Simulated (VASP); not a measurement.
# CuSn3 (I4/mmm) in VASP: single point with PBEsol

Aim: the single point of CuSn3 with PBEsol.

Everything below comes from runs of VASP 6.6.1. Logs are shortened: lines on timing, memory, paths and dates and some standing lists are left out, and cuts for length are marked.

## Step 1: The cell of the first run

Symmetry: I4/mmm, No. 139, tetragonal system. The conventional cell has a = 4.741 Å, b = 4.741 Å, c = 9.725 Å, α = 90.00°, β = 90.00°, γ = 90.00°. Cu (site symmetry 4/mmm) has 12 Sn at 3.35 to 3.40 Å within 4.4 Å. Sn (site symmetry -4m2) has 8 Sn at 3.35 to 3.40 Å and 4 Cu at 3.40 Å within 4.4 Å. Sn (site symmetry 4/mmm) has 4 Cu at 3.35 Å and 8 Sn at 3.40 Å within 4.4 Å.

## Step 2: Single point, PBEsol (functional PBEsol, strained)

The input, INCAR:

```
PREC = Accurate ; ENCUT = 520
EDIFF = 1E-6 ; ISMEAR = 0
SIGMA = 0.1 ; LREAL = F
LASPH = T ; NELM = 100
ALGO = Normal ; ISIF = 2
LWAVE = F ; LCHARG = T
GGA = PS ; LELF = T
LVHAR = T ; NBANDS = 34
```

The input, KPOINTS:

```
regular mesh
0
Gamma
  14 14 14
```

The input, POSCAR:

```
CuSn3
1.0
   -2.3705789410      2.3705789410      4.8626186314
    2.3705789410     -2.3705789410      4.8626186314
    2.3705789410      2.3705789410     -4.8626186314
Cu Sn
1 3
Direct
    0.0000000000      0.0000000000      0.0000000000
    0.7500000000      0.2500000000      0.5000000000
    0.2500000000      0.7500000000      0.5000000000
    0.5000000000      0.5000000000      0.0000000000
```

Potentials or basis: VASP PAW PBE potentials, release 64 (Cu, Sn_d).

Started as:

```console
> cat potpaw_PBE.64/Cu/POTCAR potpaw_PBE.64/Sn_d/POTCAR > POTCAR
> mpirun -np 1 vasp_std > vasp.out
```

OUTCAR:

```text
PREC = Accurate
   ENCUT = 520
   EDIFF = 1E-6
   ISMEAR = 0
   LREAL = F
   LASPH = T
   NELM = 100
   ISIF = 2
   GGA = PS

 ion  position               nearest neighbor table
   1  0.000  0.000  0.000-
   2  0.750  0.250  0.500-   3 3.35   3 3.35   3 3.35   3 3.35   4 3.40   4 3.40   4 3.40   4 3.40

   3  0.250  0.750  0.500-   2 3.35   2 3.35   2 3.35   2 3.35   4 3.40   4 3.40   4 3.40   4 3.40

   4  0.500  0.500  0.000-   2 3.40   3 3.40   2 3.40   3 3.40   3 3.40   2 3.40   3 3.40   2 3.40

  LATTYP: Found a body centered tetragonal cell.
 ALAT       =     4.7411578820
 C/A-ratio  =     2.0512367453

  Lattice vectors:

 A1 = (  -2.3705789410,   2.3705789410,   4.8626186314)
 A2 = (   2.3705789410,  -2.3705789410,   4.8626186314)
 A3 = (   2.3705789410,   2.3705789410,  -4.8626186314)

Analysis of symmetry for initial positions (statically):
=====================================================================
 Subroutine PRICEL returns:
 Original cell was already a primitive cell.

 Routine SETGRP: Setting up the symmetry group for a
 body centered tetragonal supercell.

 Subroutine GETGRP returns: Found 16 space group operations
 (whereof 16 operations were pure point group operations)
 out of a pool of 16 trial point group operations.

The static configuration has the point symmetry D_4h.

Analysis of symmetry for dynamics (positions and initial velocities):
=====================================================================
 Subroutine PRICEL returns:
 Original cell was already a primitive cell.

 Routine SETGRP: Setting up the symmetry group for a
 body centered tetragonal supercell.

 Subroutine GETGRP returns: Found 16 space group operations
 (whereof 16 operations were pure point group operations)
 out of a pool of 16 trial point group operations.

The dynamic configuration has the point symmetry D_4h.

 Subroutine INISYM returns: Found 16 space group operations
 (whereof 16 operations are pure point group operations),
 and found     1 'primitive' translations

----------------------------------------------------------------------------------------

                                     Primitive cell

  volume of cell :     109.3048

  direct lattice vectors                    reciprocal lattice vectors
    -2.370578941  2.370578941  4.862618631     0.000000000  0.210918941  0.102825255
     2.370578941 -2.370578941  4.862618631     0.210918941  0.000000000  0.102825255
     2.370578941  2.370578941 -4.862618631     0.210918941  0.210918941  0.000000000

  length of vectors
     5.906297401  5.906297401  5.906297401     0.234648317  0.234648317  0.298284427

  position of ions in fractional coordinates (direct lattice)
     0.000000000  0.000000000  0.000000000
     0.750000000  0.250000000  0.500000000
     0.250000000  0.750000000  0.500000000
     0.500000000  0.500000000  0.000000000

  ion indices of the primitive-cell ions
   primitive index   ion index
                 1           1
                 2           2
                 3           3
                 4           4

----------------------------------------------------------------------------------------

 KPOINTS: regular mesh

Automatic generation of k-mesh.
 Grid dimensions read from file:
 generate k-points for:   14   14   14

 Generating k-lattice:

  Cartesian coordinates                     Fractional coordinates (reciprocal lattice)
     0.000000000  0.015065639  0.007344661     0.071428571  0.000000000 -0.000000000
     0.015065639  0.000000000  0.007344661     0.000000000  0.071428571 -0.000000000
     0.015065639  0.015065639  0.000000000     0.000000000  0.000000000  0.071428571

  Length of vectors
     0.016760594  0.016760594  0.021306031

  Shift w.r.t. Gamma in fractional coordinates (k-lattice)
     0.000000000  0.000000000  0.000000000

 Subroutine IBZKPT returns following result:
 ===========================================

 Found    244 irreducible k-points:

 Following reciprocal coordinates:
            Coordinates               Weight
  0.000000  0.000000  0.000000      1.000000
  0.071429  0.000000  0.000000      8.000000
  0.142857  0.000000 -0.000000      8.000000
  0.214286  0.000000  0.000000      8.000000
  0.285714  0.000000  0.000000      8.000000
  0.357143  0.000000  0.000000      8.000000
[... 16 lines left out ...]
  0.214286  0.142857 -0.000000     16.000000
  0.285714  0.142857 -0.000000     16.000000
 [... further k-points ...]
   k-points           NKPTS =    244   k-points in BZ     NKDIM =    244   number of bands    NBANDS=     34
   number of dos      NEDOS =    301   number of ions     NIONS =      4
   total plane-waves  NPLWV = 110592
   dimension x,y,z NGX =    48 NGY =   48 NGZ =   48
   dimension x,y,z NGXF=    96 NGYF=   96 NGZF=   96
   ions per type =               1   3
   NGX,Y,Z   is equivalent  to a cutoff of  13.51, 13.51, 13.51 a.u.
   NGXF,Y,Z  is equivalent  to a cutoff of  27.02, 27.02, 27.02 a.u.
 SYSTEM =  unknown system
   PREC   = accura    normal or accurate (medium, high low for compatibility)
   ISTART =      0    job   : 0-new  1-cont  2-samecut
   ICHARG =      2    charge: 1-file 2-atom 10-const
   ISPIN  =      1    spin polarized calculation?
   LNONCOLLINEAR =      F non collinear calculations
   LSORBIT =      F    spin-orbit coupling
   LASPH  =      T    aspherical Exc in radial PAW
   ENCUT  =  520.0 eV  38.22 Ry    6.18 a.u.  10.98 10.98 10.98*2*pi/ulx,y,z
   NELM   =    100;   NELMIN=  2; NELMDL= -5     # of ELM steps
   EDIFF  = 0.1E-05   stopping-criterion for ELM
   LREAL  =      F    real-space projection
[... 7 lines left out ...]
   TEBEG  =    0.0;   TEEND  =   0.0 temperature during run
   PSTRESS=    0.0 pullay stress
   NELECT =      53.0000    total number of electrons
   NUPDOWN=      -1.0000    fix difference up-down
   EMIN   =  10.00;   EMAX   =-10.00  energy-range for DOS
   EFERMI =   0.00;   METHOD = LEGACY
   ISMEAR =     0;   SIGMA  =   0.10  broadening in eV -4-tet -1-fermi 0-gaus
   EFERMI_NEDOS =   21; number of points for ismear=-14 and -15
   IALGO  =     38    algorithm
   IMIX   =      4    mixing-type and parameters
     AMIX     =   0.40;   BMIX     =  1.00
     AMIX_MAG =   1.60;   BMIX_MAG =  1.00
  volume/ion in A,a.u.               =      27.33       184.41
  Fermi-wavevector in a.u.,A,eV,Ry     =   1.286137  2.430446 22.506042  1.654147
  Thomas-Fermi vector in A             =   2.418229
   LORBIT       =      0    0 simple, 1 ext, 2 COOP (PROOUT), +10 PAW based schemes
   GGA     = PS    functional components
   LHFCALC =     F    Hartree Fock is set to
   AEXX    =    0.0000 exact exchange contribution
   IVDW    =     0    specifies the selected vdW correction
   LEPSILON=     F    determine dielectric tensor
   LRPA    =     F    only Hartree local field effects (RPA)
 non-spin polarized calculation
 Gauss-broadening in eV      SIGMA  =   0.10
  energy-cutoff  :      520.00
  volume of cell :      109.30
 maximum number of plane-waves:      2970
 NGX is ok and might be reduce to    48
   NGX = 21   NGY = 21   NGZ = 21

 number of electron      53.0000003 magnetization

 Free energy of the ion-electron system (eV)
  ---------------------------------------------------
  ext. energy  EPLUGINS =         0.00000000
  ---------------------------------------------------
  free energy    TOTEN  =       -15.66916632 eV

  energy without entropy =      -15.66027713  energy(sigma->0) =      -15.66472173

 E-fermi :   6.1484     XC(G=0): -10.0826

 val. band max:        6.1237518516   @ k =  -0.0714  -0.3571   0.0714
 cond. band min:       6.1553584569   @ k =  -0.2857   0.2857   0.1429
 fundamental gap:      0.0316066052
 Fermi energy:         6.1483708191

 k-point     1 :       0.0000    0.0000    0.0000
  band No.  band energies     occupation
      1     -15.3285      2.00000
      2     -15.2651      2.00000
      3     -15.2564      2.00000
      4     -15.2376      2.00000
      5     -15.2376      2.00000
      6     -15.2298      2.00000
[... 26 lines left out ...]
     33       9.7930      0.00000
     34      13.0660      0.00000

 k-point     2 :       0.0714    0.0000    0.0000
  band No.  band energies     occupation
      1     -15.3257      2.00000
      2     -15.2643      2.00000
      3     -15.2562      2.00000
      4     -15.2417      2.00000
      5     -15.2392      2.00000
      6     -15.2265      2.00000
[... 26 lines left out ...]
     33       9.6240      0.00000
     34      13.3502      0.00000

 k-point     3 :       0.1429    0.0000   -0.0000
  band No.  band energies     occupation
      1     -15.3173      2.00000
      2     -15.2633      2.00000
      3     -15.2541      2.00000
      4     -15.2481      2.00000
      5     -15.2397      2.00000
      6     -15.2213      2.00000
[... 26 lines left out ...]
     33       9.3709      0.00000
     34      13.8528      0.00000

 k-point     4 :       0.2143    0.0000    0.0000
  band No.  band energies     occupation
      1     -15.3039      2.00000
      2     -15.2632      2.00000
      3     -15.2544      2.00000
      4     -15.2482      2.00000
      5     -15.2374      2.00000
      6     -15.2169      2.00000
[... 26 lines left out ...]
     33       9.9125      0.00000
     34      12.9570      0.00000

 k-point     5 :       0.2857    0.0000    0.0000
  band No.  band energies     occupation
      1     -15.2861      2.00000
      2     -15.2622      2.00000
      3     -15.2597      2.00000
      4     -15.2399      2.00000
      5     -15.2330      2.00000
      6     -15.2135      2.00000
[... 621 lines left out ...]
 k-point    22 :       0.1429    0.1429   -0.0000
  band No.  band energies     occupation
      1     -15.3092      2.00000
      2     -15.2690      2.00000
      3     -15.2517      2.00000
      4     -15.2485      2.00000
      5     -15.2430      2.00000
      6     -15.2167      2.00000
[... 26 lines left out ...]
     33      10.3574      0.00000
     34      12.0817      0.00000

 k-point    23 :       0.2143    0.1429   -0.0000
  band No.  band energies     occupation
      1     -15.2997      2.00000
      2     -15.2711      2.00000
      3     -15.2536      2.00000
      4     -15.2417      2.00000
      5     -15.2371      2.00000
      6     -15.2172      2.00000
[... 26 lines left out ...]
     33      10.4547      0.00000
     34      11.3822      0.00000

 k-point    24 :       0.2857    0.1429   -0.0000
  band No.  band energies     occupation
      1     -15.2874      2.00000
      2     -15.2710      2.00000
      3     -15.2543      2.00000
      4     -15.2348      2.00000
      5     -15.2274      2.00000
      6     -15.2190      2.00000
[... 26 lines left out ...]
     33      10.3752      0.00000
     34      11.4060      0.00000

 [... further k-points ...]
[... 5 lines left out ...]
  --------------------------------------------------------------------------------------
  -------------------------------------------------------------------------------------
  Total       -5.2280251     -5.2280251     -5.2385356      0.0000000     -0.0000000      0.0000000
  in kB      -76.6318305    -76.6318305    -76.7858932      0.0000000     -0.0000000      0.0000000
  external PRESSURE =     -76.6831847 kB  Pullay stress =       0.0000000 kB

 VOLUME and BASIS-vectors are now :
 -----------------------------------------------------------------------------
  energy-cutoff  :      520.00
  volume of cell :      109.30
      direct lattice vectors                 reciprocal lattice vectors
    -2.370578941  2.370578941  4.862618631     0.000000000  0.210918941  0.102825255
     2.370578941 -2.370578941  4.862618631     0.210918941  0.000000000  0.102825255
     2.370578941  2.370578941 -4.862618631     0.210918941  0.210918941  0.000000000

 POSITION                                       TOTAL-FORCE (eV/Angst)
 -----------------------------------------------------------------------------------
      0.00000      0.00000      0.00000         0.000000      0.000000      0.000000
     -0.00000      2.37058      2.43131         0.000000     -0.000000     -0.000000
      2.37058     -0.00000      2.43131        -0.000000     -0.000000     -0.000000
      0.00000      0.00000      4.86262         0.000000      0.000000      0.000000
 -----------------------------------------------------------------------------------
    total drift:                                0.000000     -0.000000      0.000000

  FREE ENERGIE OF THE ION-ELECTRON SYSTEM (eV)
  ---------------------------------------------------
  free  energy   TOTEN  =       -15.6691663227 eV

  energy  without entropy=      -15.6602771312  energy(sigma->0) =      -15.66472173
```

Run time: 19 min. Hardware: 1 thread of Intel Xeon Platinum 8259CL at 2.50GHz (Skylake/Cascade Lake), shared host; peak memory 0.88 GiB.

What came out:

```
Free energy : -15.6692 eV
Pressure    : -7.7 GPa
```

Levels at points of the mesh, in eV from the Fermi level:
```csv
k point,band 23,band 24,band 25,band 26,band 27,band 28,band 29,band 30
"(0.00, 0.00, 0.00)",-2.10,-1.90,-0.86,-0.86,-0.15,-0.15,0.26,1.10
"(0.50, 0.00, 0.00)",-2.06,-1.80,-0.35,-0.29,-0.27,0.11,1.97,2.75
"(0.50, 0.50, 0.00)",-2.04,-2.01,-1.92,-1.90,0.52,0.94,1.12,1.50
"(0.50, 0.50, 0.50)",-2.12,-2.10,-1.93,-1.24,2.55,2.67,2.82,2.82
```

Caveat: the cell differs from its parent crystal (functional PBEsol, strained); the PAW data sets were made with another functional, which shifts forces and pressure a little; spin-orbit coupling is left out, which moves the levels of the heavy elements.
